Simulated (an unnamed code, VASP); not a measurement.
# Cross-check of AlP between VASP and the unnamed code, part 2 of 2

One calculation is typed for both programs; each brings its own data sets and cutoff. How far apart do they land?  The cell comes out of the VASP series on this material, whose earlier steps may have relaxed, scaled or displaced it; both programs get it as it stands.

VASP 6.6.1 and the unnamed code.

So far: Set-up; VASP: relaxation of cell and atoms, HSE06.

**3. The unnamed code: relaxation of cell and atoms, HSE06**

Level of this step: the unnamed code beside VASP: Kohn-Sham DFT, plane waves, HSE06 (unnamed code).

The unnamed code runs on its default PAW (the set named soft_2) files.

The same cell, functional, mesh and smearing now go to the unnamed code, which takes its cutoff from its data sets.

The input, input.yaml:

```yaml
crystal:
  lattice:
    - [0.0, 2.736327138, 2.736327138]
    - [2.736327138, 0.0, 2.736327138]
    - [2.736327138, 2.736327138, 0.0]
  atoms:
    - { symbol: P, position: [0.25, 0.25, 0.25] }
    - { symbol: Al, position: [0.0, 0.0, 0.0] }
hamiltonian:
  xc: { exchange: pbe, correlation: pbe, exx: { coeff: 0.25, omega: 0.2 } }
  pseudopotentials: { kind: paw }
kpoints:
  mp_grid: { grid: [5, 5, 5] }
scf:
  occupations: { method: gaussian, width: 0.03 }
relax:
  f_tol: 0.01
  max_steps: 60
  cell: { stress_tol: 0.05 }
output:
  forces: true
  stress: true
```

Launch:

```sh
$ dft run input.yaml --threads 4 --pin off --max-ram 9216MiB --backend cpu --events-out ev --progress --plain --runs-dir out
```

Numbers of over 12 decimals in the logs are rounded to 6 here.

Output:

```text
Engine: dft, aarch64-unknown-linux-gnu
Pseudopotentials: kind: paw
Pseudopotential: P, paw, valence charge 5, recommended cutoff 420 eV (normal), P.paw
Pseudopotential: Al, paw, valence charge 3, recommended cutoff 420 eV (normal), Al.paw
Functional definition: unnamed
  parameter a_1 = 0.25
  parameter omega_1 = 0.2/angstrom
  exchange = pbe_x + (-a_1)*pbe_x_sr(omega_1) + a_1*exact_x_sr(omega_1)
  correlation = pbe_c
Crystal: 2 atoms, lattice volume = 40.976 Å³
Basis set: ecut = 420 eV, 821 PW (Γ), exchange–correlation on 54×54×54 points (8 copies of the dense FFT grid, shifted against one another)
Bands: 8, of which v1, the nominal top of the filled ones, is band 4 counted from 1 (3 counted from 0)
Symmetry: 24 space group operations
Space group: F-43m (ITA 216), of the structure as read, at distance tolerance 3.4e-5 Å
k-points: 10 of 125 (time reversal used)
Non-local potential: P, projectors of the file, l = 0: 2, l = 1: 2, l = 2: 2
Non-local potential: Al, projectors of the file, l = 0: 2, l = 1: 2, l = 2: 1
PAW form: soft (Blöchl's): semilocal exchange-correlation on the pseudo side does not see the compensation charge
PAW frozen core: P, regenerated for the run's functional, and the local potential with it (the file was generated under x = pbe(κ = 0.804, μ = 0.219515), c = pbe(β = 0.066725))
PAW frozen core: Al, regenerated for the run's functional, and the local potential with it (the file was generated under x = pbe(κ = 0.804, μ = 0.219515), c = pbe(β = 0.066725))
PAW one-centre angular grid: P, 110 points (default); XC on 64 Gauss nodes
PAW one-centre angular grid: Al, 110 points (default); XC on 64 Gauss nodes
Initial density: superposition of atomic densities (neutral atoms: chi_scale 0, normalization atom), corrected by the library's trained network
Initial wavefunctions: pseudopotential atomic-orbital guess
Functional: x = pbe(κ = 0.804, μ = 0.219515), c = pbe(β = 0.066725), warm-up for x = pbe(κ = 0.804, μ = 0.219515) + 0.25 (exact − pbe) at short range (hse, ω = 0.2 Å⁻¹), c = pbe(β = 0.066725)
SCF iter   1: F=—  HF=-1294.406297 eV  |F-HF|=—  |Δ(HF+E_count)|=         —  Δρ=8.96e-4  dr2=5.07e-4  ethr=1.77e-3  ⟨swp⟩=7.9  Hψ=434  notcnv=0
preconditioner: auto → none  [insulator: Δε(μ)=1.816 eV  Ē_g=9.972 eV  σ=0.030 eV  W_gap=1.00  n_scr=8 (ndim 8)  ℏωp=16.4 eV  f_vac=0.000  D(μ)=0.00/eV (n_scr^D=0)]
iter 2 solved again at ethr=3.13e-7 eV; its pass at ethr=6.33e-6 eV (dr2=2.50e-5 eV) is discarded
SCF iter   2: F=-1294.406370 eV  HF=-1294.406332 eV  |F-HF|=3.81e-5  |Δ(HF+E_count)|=   3.42e-5  Δρ=2.98e-4  dr2=2.53e-5  ethr=3.13e-7  ⟨swp⟩=2.5  Hψ=357  notcnv=0  defer=1
SCF 1 stopped early in 2 iterations: F = -1294.406370 eV  dr2 = 2.53e-5
  greatest PAW one-centre occupation: 0.779 electrons in one spin orbital (limit 2), on the P atom at site 0 (counted from 0), in its partial waves of l = 0
Initial density: handed on by an earlier stage of this run
Initial wavefunctions: those handed on with the density
Functional: x = pbe(κ = 0.804, μ = 0.219515) + 0.25 (exact − pbe) at short range (hse, ω = 0.2 Å⁻¹), c = pbe(β = 0.066725)
Exchange kernel: α = 0.2500, screened, ω = 0.2000 Å⁻¹, Wigner–Seitz truncation, v(0) = 1124.6008 eV·Å³, q-mesh 5×5×5, nearest image of the exchange supercell L = 19.35 Å, pair-density grid 15×15×15, without the augmentation charges, whose exchange is taken in its separable form by FFT convolution over the k-point mesh (sized by the pseudopotential files, 24×24×24 at the most), smooth part of the exact exchange by density-matrix convolution
Frozen-core exchange: fock
SCF iter   1: F=—  HF=-1295.426490 eV  |F-HF|=—  |Δ(HF+E_count)|=         —  Δρ=2.42e-3  dr2=2.16e-3  ethr=3.16e-6  ⟨swp⟩=7.3  Hψ=437  notcnv=0
preconditioner: auto → none  [insulator: Δε(μ)=2.531 eV  Ē_g=11.421 eV  σ=0.030 eV  W_gap=1.00  n_scr=8 (ndim 8)  ℏωp=16.4 eV  f_vac=0.000  D(μ)=0.00/eV (n_scr^D=0)]
SCF iter   2: F=—  HF=-1295.425504 eV  |F-HF|=—  |Δ(HF+E_count)|=   9.86e-4  Δρ=1.12e-3  dr2=5.66e-4  ethr=3.16e-6  ⟨swp⟩=3.1  Hψ=164  notcnv=0
SCF iter   3: F=—  HF=-1295.427384 eV  |F-HF|=—  |Δ(HF+E_count)|=   1.88e-3  Δρ=4.27e-4  dr2=7.45e-5  ethr=3.16e-6  ⟨swp⟩=3.9  Hψ=178  notcnv=0
SCF iter   4: F=—  HF=-1295.427360 eV  |F-HF|=—  |Δ(HF+E_count)|=   2.37e-5  Δρ=5.56e-5  dr2=4.78e-6  ethr=8.28e-7  ⟨swp⟩=2.0  Hψ=123  notcnv=0
SCF iter   5: F=-1295.427390 eV  HF=-1295.427390 eV  |F-HF|=6.66e-7  |Δ(HF+E_count)|=   3.00e-5  Δρ=5.59e-5  dr2=1.13e-6  ethr=1.12e-8  ⟨swp⟩=4.1  Hψ=201  notcnv=0
SCF 2 stopped early in 5 iterations: F = -1295.427390 eV  dr2 = 1.13e-6
  greatest PAW one-centre occupation: 0.774 electrons in one spin orbital (limit 2), on the P atom at site 0 (counted from 0), in its partial waves of l = 0
hybrid outer 1: dexx = +2.308e-3 eV, tail = 3.23e-6 eV
Exchange kernel: α = 0.2500, screened, ω = 0.2000 Å⁻¹, Wigner–Seitz truncation, v(0) = 1124.6008 eV·Å³, q-mesh 5×5×5, nearest image of the exchange supercell L = 19.35 Å, pair-density grid 15×15×15, without the augmentation charges, whose exchange is taken in its separable form by FFT convolution over the k-point mesh (sized by the pseudopotential files, 24×24×24 at the most), smooth part of the exact exchange by density-matrix convolution
Frozen-core exchange: fock
[...]
SCF iter   5: F=—  HF=-1295.427403 eV  |F-HF|=—  |Δ(HF+E_count)|=  1.11e-10  Δρ=1.49e-7  dr2=3.49e-11  ethr=3.59e-12  ⟨swp⟩=2.5  Hψ=126  notcnv=0
SCF iter   6: F=-1295.427403 eV  HF=-1295.427403 eV  |F-HF|=8.19e-12  |Δ(HF+E_count)|=  1.62e-10  Δρ=1.23e-7  dr2=1.25e-11  ethr=1.00e-12  ⟨swp⟩=3.3  Hψ=152  notcnv=0
SCF 3 converged in 6 iterations: F = -1295.427403 eV  dr2 = 1.25e-11
  Residual-converged pass: ⟨swp⟩=4.2  Hψ=200  notcnv=0  max |occ|·‖R‖ = 9.2e-9 eV (tolerance 1.0e-8 eV)  dr2=1.29e-11  dr2_onsite=3.50e-13  max |Δocc| = 0.0e0
hybrid outer 2: dexx = +2.031e-8 eV, tail = 2.44e-10 eV, Δε = 1.18e-3 eV (about 1.72e-5 eV left of the loop's levels)
Exchange kernel: α = 0.2500, screened, ω = 0.2000 Å⁻¹, Wigner–Seitz truncation, v(0) = 1124.6008 eV·Å³, q-mesh 5×5×5, nearest image of the exchange supercell L = 19.35 Å, pair-density grid 15×15×15, without the augmentation charges, whose exchange is taken in its separable form by FFT convolution over the k-point mesh (sized by the pseudopotential files, 24×24×24 at the most), smooth part of the exact exchange by density-matrix convolution
Frozen-core exchange: fock
SCF iter   1: F=—  HF=-1295.427403 eV  |F-HF|=—  |Δ(HF+E_count)|=         —  Δρ=1.97e-7  dr2=1.01e-11  ethr=1.52e-11  ⟨swp⟩=9.0  Hψ=357  notcnv=0
preconditioner: auto → none  [insulator: Δε(μ)=2.563 eV  Ē_g=11.429 eV  σ=0.030 eV  W_gap=1.00  n_scr=8 (ndim 8)  ℏωp=16.4 eV  f_vac=0.000  D(μ)=0.00/eV (n_scr^D=0)]
SCF iter   2: F=-1295.427403 eV  HF=-1295.427403 eV  |F-HF|=0.00e0  |Δ(HF+E_count)|=  1.36e-12  Δρ=6.16e-8  dr2=7.77e-13  ethr=1.00e-12  ⟨swp⟩=2.0  Hψ=120  notcnv=0
SCF 4 converged in 2 iterations: F = -1295.427403 eV  dr2 = 7.77e-13
  Residual-converged pass: ⟨swp⟩=4.2  Hψ=202  notcnv=0  max |occ|·‖R‖ = 9.7e-9 eV (tolerance 1.0e-8 eV)  dr2=7.47e-13  dr2_onsite=8.06e-14  max |Δocc| = 0.0e0
hybrid outer 3: dexx = +5.961e-12 eV, tail = 1.86e-12 eV, Δε = 8.87e-6 eV (about 6.68e-7 eV left of the loop's levels), ΔF = 3.24e-17 eV/Å (tail 7.90e-18)
relax step   1: F+E_penalty+E_count = -1295.42740300 eV  Δ(F+E_penalty+E_count) = +0.000e0 eV  max|allowed force component| = 1.850e-16 eV/Å  Δτ_max = 0.0000 Å  P = +0.246 GPa  Ω = 40.976 Å³  (15 SCF iters, accepted)
[...]
relax step   2: F+E_penalty+E_count = -1295.42746581 eV  Δ(F+E_penalty+E_count) = -6.281e-5 eV  max|allowed force component| = 6.823e-17 eV/Å  Δτ_max = 0.0000 Å  P = +0.051 GPa  Ω = 41.064 Å³  energy of the carried Pulay correction = -1.802e-5 eV  (9 SCF iters, accepted)
[...]
relax step   3: F+E_penalty+E_count = -1295.42746473 eV  Δ(F+E_penalty+E_count) = +1.072e-6 eV  max|allowed force component| = 5.667e-17 eV/Å  Δτ_max = 0.0000 Å  P = +0.000 GPa  Ω = 41.086 Å³  energy of the carried Pulay correction = -2.268e-5 eV  (8 SCF iters, accepted)
[...]
relax step   4: F+E_penalty+E_count = -1295.42750029 eV  Δ(F+E_penalty+E_count) = -3.556e-5 eV  max|allowed force component| = 8.211e-17 eV/Å  Δτ_max = 0.0000 Å  P = +0.001 GPa  Ω = 41.086 Å³  stress off target by 1.27e-3 GPa  SCF on the basis re-selected at this cell (its energy is not comparable with the rows above)  (5 SCF iters)
basis re-selected at this cell: Δ(F+E_penalty+E_count) = -3.556e-5 eV, ΔP = +0.001 GPa vs the last step (what re-selecting the basis moved, of the pressure what is left beyond the Pulay correction that the steps carried, after the strain that the cell walked since its last selection, with what the two solves' SCF thresholds leave and, on support functions, any second-order correction that the steps lacked; it is no m [...]
hybrid SCF converged: 2 outer / 5 inner (+0 warm-up), last move |dexx| = 2.42e-13 eV, tail = 2.45e-13 eV
Stability not checked: this state was not tested for a lower state beside it, because the functional holds exact exchange (a hybrid, or Hartree-Fock), whose exchange loop this test does not read (fock_operator; see scf.lower_state_search)
Free energy (F): -1295.427500 eV
Frozen-core exchange: fock
Harris-Foulkes:  -1295.427500 eV  (|F-HF|=0.00e0)
Internal energy: -1295.427500 eV  (E = F + TS)
E sigma→0 (E₀):  -1295.427500 eV
Fermi energy:    5.757958 eV
--- Per-component energies (eV) ---
  E_band       = -3.122499
  E_kinetic    = 93.824785
  E_local      = -82.457365  (includes V_loc(G=0)·N_el)
  E_nonlocal   = 43.758366
  E_hartree    = 25.310619
  E_xc         = -82.819648
  E_vxc        = -73.417120  (∫ρ·V_xc dr)
  E_exx        = -11.969853  (= α·E_x^exact, valence–valence)
  E_paw        = -1044.431641  (= ΣΔE_a)
  E_vpaw       = -11.512700  (= ΣTr[D̂ρ^β])
  E_aug_tail   = 0.000001  (compensation charges beyond the density's cutoff)
  E_ewald      = -236.522160
  E_core_change = -0.120604  (= ΣΔE_core)
  E_smearing   = -0.000000  (= −TS)
  E_closure    = 0.000000  (closes the sum)
  Σ components = -1295.427500   (vs F -1295.427500, Δ=0.00e0)
--- Forces (eV/Å), atoms counted from 1 ---
  atom   1  P     -0.00000000     0.00000000     0.00000000
  atom   2  Al     0.00000000    -0.00000000    -0.00000000
  max |Σ_I F_I| component: 4.86e-17 eV/Å
--- Stress (GPa, compression-positive) ---
        0.001267       0.000000      -0.000000
        0.000000       0.001267       0.000000
       -0.000000      -0.000000       0.001267
  P = ⅓ Tr σ = 0.0013 GPa (0.013 kbar)
--- Band table (eV; the first three rows and the last of 10) ---
  k-point 0: bands = ["-8.2193", "4.4744", "4.4744", "4.4744", "8.6624", "9.9870"]
  k-point 1: bands = ["-7.7476", "1.9010", "4.1291", "4.1291", "8.8757", "10.5483"]
  k-point 2: bands = ["-6.6576", "-1.0474", "3.7041", "3.7041", "8.2227", "10.3421"]
  k-point 9: bands = ["-5.8695", "-0.7841", "1.1327", "2.1448", "9.3131", "10.5607"]
  guard bands above this table: 2 of the run's 8 bands. The solve was not asked for them (output.publish_guard_bands: true or output.eigenvalues: true publishes all)
--- Relaxed structure (3 steps of the walk, 3 accepted, 1 SCFs on fresh bases) ---
  F+E_penalty+E_count = -1295.42750029 eV   max|allowed force component| = 8.211e-17 eV/Å   (the final SCF, on the basis selected at the relaxed cell)
  cell:  # Å, volume = 41.0864 Å³
    - [0, 2.738772, 2.738772]
    - [2.738772, 0, 2.738772]
    - [2.738772, 2.738772, 0]
  atoms:
    - { symbol: P, position: [0.250000, 0.250000, 0.250000] }
    - { symbol: Al, position: [0, 0, 0] }
```

Wall time 13 s (4 threads of Arm Neoverse V1, shared host); peak memory 0.67 GiB; 47 s of CPU time.

**4. Side by side**

Known differences besides the PAW data sets themselves: exact exchange at q = 0 is treated differently, which shows on coarse meshes; VASP keeps PBE cores, the unnamed code makes them for the functional; both relaxations stop at a tolerance, which leaves soft axes loose, and VASP keeps its plane-wave basis; the cutoff is 420 eV in the unnamed code and 450 eV in VASP; the unnamed code adds a Pulay correction to the stress that steers its cell, VASP none; VASP takes a coarser grid for exact exchange (PRECFOCK = Fast). Total energies have different zeros and are not compared.

Compared:

| quantity | unnamed code | VASP | difference |
| --- | --- | --- | --- |
| volume (Å³) | 41.09 | 40.98 | +0.27 % |
| edge a after relaxation, in the typed setting (Å) | 3.873 | 3.870 | +0.09 % |

The walks stopped with 0.00 GPa left in the unnamed code and 0.00 GPa in VASP; each walk ends within a tolerance, so the volume difference is uncertain by about these residues over the bulk modulus, most in soft cells.

**5. What came out**

* difference in volume (relaxation of cell and atoms, HSE06): 0.27 %

In words: The difference in volume is 0.27 % (relaxation of cell and atoms, HSE06), within the 1.2 % picked in this series as the mark of a large difference, as far as the stopping tolerances let one tell. Differences of this kind measure data sets and numerical settings, not the functional's error against experiment.

[Lines on the potential files, build, host, timing and source positions are cut from VASP's logs without a mark.]

[Logs are printed without paths, hosts, clocks, repeated set-up lines and the standing remarks that a program may print on its own settings, such as how far it seeks lower states.]

[Hosts, paths, dates, database ids (printed as entryN), source tags and the programs' standing remarks are cut or masked in the printed files.]
